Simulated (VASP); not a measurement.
# ScGa3 (Pm-3m) in VASP: further runs, part 2 of 2

VASP 6.6.1. Earlier steps stand in the parts before.

### 3 Relaxation of cell and atoms, PBEsol

INCAR

```
PREC = Accurate
ENCUT = 600
EDIFF = 1E-6
ISMEAR = -1
SIGMA = 0.15
LREAL = False
LASPH = True
NELM = 80
ALGO = Fast
ISIF = 3
LWAVE = False
LCHARG = False
GGA = PS
IBRION = 2
NSW = 80
EDIFFG = -0.001
```

KPOINTS

```
regular mesh
0
Gamma
  12 12 12
```

POSCAR

```
ScGa3
1.0
    4.0470408363      0.0000000000      0.0000000000
    0.0000000000      4.0470408363      0.0000000000
    0.0000000000      0.0000000000      4.0470408363
Sc Ga
1 3
Direct
    0.0000000000      0.0000000000      0.0000000000
    0.0000000000      0.5000000000      0.5000000000
    0.5000000000      0.0000000000      0.5000000000
    0.5000000000      0.5000000000      0.0000000000
```

Potentials or basis: VASP PAW PBE potentials, release 64 (Sc_sv, Ga_d).

Launch:

```
> cat potpaw_PBE.64/Sc_sv/POTCAR potpaw_PBE.64/Ga_d/POTCAR > POTCAR
> mpirun -np 1 vasp_std > vasp.out
```

OUTCAR:

```text
PREC = Accurate
   ENCUT = 600
   EDIFF = 1E-6
   ISMEAR = -1
   LREAL = False
   LASPH = True
   NELM = 80
   ISIF = 3
   GGA = PS
   IBRION = 2
   NSW = 80
   EDIFFG = -0.001

 ion  position               nearest neighbor table
   1  0.000  0.000  0.000-   2 2.86   3 2.86   4 2.86   2 2.86   3 2.86   2 2.86   4 2.86   2 2.86
                             3 2.86   4 2.86   3 2.86   4 2.86
   2  0.000  0.500  0.500-   1 2.86   3 2.86   4 2.86   1 2.86   4 2.86   1 2.86   3 2.86   1 2.86
                             3 2.86   4 2.86   4 2.86   3 2.86
   3  0.500  0.000  0.500-   1 2.86   2 2.86   4 2.86   1 2.86   4 2.86   2 2.86   4 2.86   4 2.86
                             1 2.86   2 2.86   1 2.86   2 2.86
   4  0.500  0.500  0.000-   1 2.86   2 2.86   3 2.86   2 2.86   3 2.86   1 2.86   3 2.86   3 2.86
                             1 2.86   2 2.86   2 2.86   1 2.86

  LATTYP: Found a simple cubic cell.
 ALAT       =     4.0470408363

  Lattice vectors:

 A1 = (   4.0470408363,   0.0000000000,   0.0000000000)
 A2 = (   0.0000000000,   4.0470408363,   0.0000000000)
 A3 = (   0.0000000000,   0.0000000000,   4.0470408363)

Analysis of symmetry for initial positions (statically):
=====================================================================
 Subroutine PRICEL returns:
 Original cell was already a primitive cell.

 Routine SETGRP: Setting up the symmetry group for a
 simple cubic supercell.

 Subroutine GETGRP returns: Found 48 space group operations
 (whereof 48 operations were pure point group operations)
 out of a pool of 48 trial point group operations.

The static configuration has the point symmetry O_h .

Analysis of symmetry for dynamics (positions and initial velocities):
=====================================================================
 Subroutine PRICEL returns:
 Original cell was already a primitive cell.

 Routine SETGRP: Setting up the symmetry group for a
 simple cubic supercell.

 Subroutine GETGRP returns: Found 48 space group operations
 (whereof 48 operations were pure point group operations)
 out of a pool of 48 trial point group operations.

The dynamic configuration has the point symmetry O_h .

 Subroutine INISYM returns: Found 48 space group operations
 (whereof 48 operations are pure point group operations),
 and found     1 'primitive' translations

----------------------------------------------------------------------------------------

                                     Primitive cell

  volume of cell :      66.2846

  direct lattice vectors                    reciprocal lattice vectors
     4.047040836  0.000000000  0.000000000     0.247094121  0.000000000  0.000000000
     0.000000000  4.047040836  0.000000000     0.000000000  0.247094121  0.000000000
     0.000000000  0.000000000  4.047040836     0.000000000  0.000000000  0.247094121

  length of vectors
     4.047040836  4.047040836  4.047040836     0.247094121  0.247094121  0.247094121

  position of ions in fractional coordinates (direct lattice)
     0.000000000  0.000000000  0.000000000
     0.000000000  0.500000000  0.500000000
     0.500000000  0.000000000  0.500000000
     0.500000000  0.500000000  0.000000000

[... 40 lines left out ...]
  0.416667  0.000000  0.000000      6.000000
[... 16 lines left out ...]
  0.333333  0.333333  0.000000     12.000000
  0.416667  0.333333  0.000000     24.000000
 [... further k-points ...]
   k-points           NKPTS =     84   k-points in BZ     NKDIM =     84   number of bands    NBANDS=     30
   number of dos      NEDOS =    301   number of ions     NIONS =      4
   total plane-waves  NPLWV =  32768
   dimension x,y,z NGX =    32 NGY =   32 NGZ =   32
   dimension x,y,z NGXF=    64 NGYF=   64 NGZF=   64
   ions per type =               1   3
   NGX,Y,Z   is equivalent  to a cutoff of  13.15, 13.15, 13.15 a.u.
   NGXF,Y,Z  is equivalent  to a cutoff of  26.29, 26.29, 26.29 a.u.
 SYSTEM =  unknown system
   PREC   = accura    normal or accurate (medium, high low for compatibility)
   ISTART =      0    job   : 0-new  1-cont  2-samecut
   ICHARG =      2    charge: 1-file 2-atom 10-const
   ISPIN  =      1    spin polarized calculation?
   LNONCOLLINEAR =      F non collinear calculations
   LSORBIT =      F    spin-orbit coupling
   LASPH  =      T    aspherical Exc in radial PAW
   ENCUT  =  600.0 eV  44.10 Ry    6.64 a.u.   8.08  8.08  8.08*2*pi/ulx,y,z
   NELM   =     80;   NELMIN=  2; NELMDL= -5     # of ELM steps
   EDIFF  = 0.1E-05   stopping-criterion for ELM
   LREAL  =      F    real-space projection
   EDIFFG = -.1E-02   stopping-criterion for IOM
   NSW    =     80    number of steps for IOM
   IBRION =      2    ionic relax: 0-MD 1-quasi-New 2-CG
   NFREE  =      1    steps in history (QN), initial steepest desc. (CG)
   ISIF   =      3    stress and relaxation
   ISYM   =      2    0-nonsym 1-usesym 2-fastsym
   POTIM  = 0.5000    time-step for ionic-motion
   TEBEG  =    0.0;   TEEND  =   0.0 temperature during run
   PSTRESS=    0.0 pullay stress
   NELECT =      50.0000    total number of electrons
   NUPDOWN=      -1.0000    fix difference up-down
   EMIN   =  10.00;   EMAX   =-10.00  energy-range for DOS
   EFERMI =   0.00;   METHOD = LEGACY
   ISMEAR =    -1;   SIGMA  =   0.15  broadening in eV -4-tet -1-fermi 0-gaus
   EFERMI_NEDOS =   21; number of points for ismear=-14 and -15
   IALGO  =     68    algorithm
   IMIX   =      4    mixing-type and parameters
     AMIX     =   0.40;   BMIX     =  1.00
     AMIX_MAG =   1.60;   BMIX_MAG =  1.00
  volume/ion in A,a.u.               =      16.57       111.83
  Fermi-wavevector in a.u.,A,eV,Ry     =   1.490255  2.816174 30.216633  2.220860
  Thomas-Fermi vector in A             =   2.603060
   LORBIT       =      0    0 simple, 1 ext, 2 COOP (PROOUT), +10 PAW based schemes
   GGA     = PS    functional components
   LHFCALC =     F    Hartree Fock is set to
   AEXX    =    0.0000 exact exchange contribution
   IVDW    =     0    specifies the selected vdW correction
   LEPSILON=     F    determine dielectric tensor
   LRPA    =     F    only Hartree local field effects (RPA)
 conjugate gradient relaxation of ions
 non-spin polarized calculation
 RMM-DIIS sequential band-by-band and
  energy-cutoff  :      600.00
  volume of cell :       66.28
 maximum number of plane-waves:      2272
   NGX = 17   NGY = 17   NGZ = 17

--------------------------------------- Ionic step        1  -------------------------------------------

 number of electron      50.0000067 magnetization

 Free energy of the ion-electron system (eV)
  ---------------------------------------------------
  ext. energy  EPLUGINS =         0.00000000
  ---------------------------------------------------
  free energy    TOTEN  =       -18.91732307 eV

  energy without entropy =      -18.80930504  energy(sigma->0) =      -18.86331406

------------------------ aborting loop because EDIFF is reached ----------------------------------------

  FORCE on cell =-STRESS in cart. coord.  units (eV):
  Direction    XX          YY          ZZ          XY          YZ          ZX
  --------------------------------------------------------------------------------------
  -------------------------------------------------------------------------------------
  Total        0.1138418      0.1138418      0.1138418     -0.0000000      0.0000000     -0.0000000
  in kB        2.7516907      2.7516907      2.7516907     -0.0000000      0.0000000     -0.0000000
  external PRESSURE =       2.7516907 kB  Pullay stress =       0.0000000 kB
[... 291 lines left out ...]
--------------------------------------- Ionic step        9  -------------------------------------------

 number of electron      50.0000066 magnetization

 Free energy of the ion-electron system (eV)
  ---------------------------------------------------
  ext. energy  EPLUGINS =         0.00000000
  ---------------------------------------------------
  free energy    TOTEN  =       -18.91750446 eV

  energy without entropy =      -18.80898511  energy(sigma->0) =      -18.86324478

 E-fermi :   6.6384     XC(G=0): -11.7894

 val. band max:        6.6374834493   @ k =   0.2500   0.1667   0.0000
 cond. band min:       6.6812019902   @ k =   0.3333   0.1667   0.0833
 fundamental gap:      0.0437185409
 Fermi energy:         6.6384448521

 k-point     1 :       0.0000    0.0000    0.0000
  band No.  band energies     occupation
      1     -42.3797      2.00000
      2     -21.1642      2.00000
      3     -21.1642      2.00000
      4     -21.1642      2.00000
      5      -8.5531      2.00000
      6      -8.5240      2.00000
[... 781 lines left out ...]
     29       9.4298      0.00000
     30       9.4407      0.00000

 [... further k-points ...]

------------------------ aborting loop because EDIFF is reached ----------------------------------------

  FORCE on cell =-STRESS in cart. coord.  units (eV):
  Direction    XX          YY          ZZ          XY          YZ          ZX
  --------------------------------------------------------------------------------------
  -------------------------------------------------------------------------------------
  Total        0.0017939      0.0017939      0.0017939      0.0000000     -0.0000000     -0.0000000
  in kB        0.0432217      0.0432217      0.0432217      0.0000000     -0.0000000     -0.0000000
  external PRESSURE =       0.0432217 kB  Pullay stress =       0.0000000 kB
[... 19 lines left out ...]
  FREE ENERGIE OF THE ION-ELECTRON SYSTEM (eV)
  ---------------------------------------------------
  free  energy   TOTEN  =       -18.9175044630 eV

  energy  without entropy=      -18.8089851070  energy(sigma->0) =      -18.86324478

 reached required accuracy - stopping structural energy minimisation
```

CONTCAR:

```text
ScGa3
   1.00000000000000
     4.0514012043383767   -0.0000000000000000   -0.0000000000000000
    -0.0000000000000000    4.0514012043383767   -0.0000000000000000
     0.0000000000000000    0.0000000000000000    4.0514012043383767
  Sc              Ga
     1     3
Direct
     0.0000000000000000    0.0000000000000000    0.0000000000000000
     0.0000000000000000    0.5000000000000000    0.5000000000000000
     0.5000000000000000    0.0000000000000000    0.5000000000000000
     0.5000000000000000    0.5000000000000000    0.0000000000000000

  0.00000000E+00  0.00000000E+00  0.00000000E+00
  0.00000000E+00  0.00000000E+00  0.00000000E+00
  0.00000000E+00  0.00000000E+00  0.00000000E+00
  0.00000000E+00  0.00000000E+00  0.00000000E+00
```

Wall time 4.6 min (1 thread of AMD EPYC 9R45 (Zen 5), shared host); peak memory 0.29 GiB.

Results:

```
Free energy                           : -18.9175 eV
Relaxed volume                        : 16.62 Å³/atom
Relaxed cell                          : a = 4.051 Å, b = 4.051 Å, c = 4.051 Å, α = 90.00°, β = 90.00°, γ = 90.00°
Space group after relaxing (to 0.1 Å) : Pm-3m (No. 221)
Energy gained by relaxing             : 0.0 meV/atom
Ionic steps                           : 9
Pressure after relaxing               : 0.0 GPa
Band gap on the k mesh                : zero (bands 25 and 26 overlap by 3.58 eV)
```

Step by step:
```csv
step,energy change (eV),largest force (eV/Å),pressure (GPa),volume (Å³)
1,0.0000,0.0000,0.28,66.28
2,-0.0002,0.0000,-0.26,66.56
3,-0.0002,0.0000,0.05,66.48
4,-0.0002,0.0000,-0.03,66.49
5,-0.0002,0.0000,0.07,66.49
6,-0.0002,0.0000,-0.06,66.50
7,-0.0002,0.0000,0.10,66.50
8,-0.0002,0.0000,0.03,66.50
9,-0.0002,0.0000,0.00,66.50
```

Final structure:
```
CELL_PARAMETERS angstrom
4.05140 0.00000 0.00000
0.00000 4.05140 0.00000
0.00000 0.00000 4.05140
ATOMIC_POSITIONS crystal
Sc 0.00000 0.00000 0.00000
Ga 0.00000 0.50000 0.50000
Ga 0.50000 0.00000 0.50000
Ga 0.50000 0.50000 0.00000
```

Caveat: the PAW data sets were made with another functional, which shifts forces and pressure a little. Zero-point motion and thermal expansion aren't in these numbers.

The gap in the log of VASP goes by the Fermi energy; the results here count the filled bands.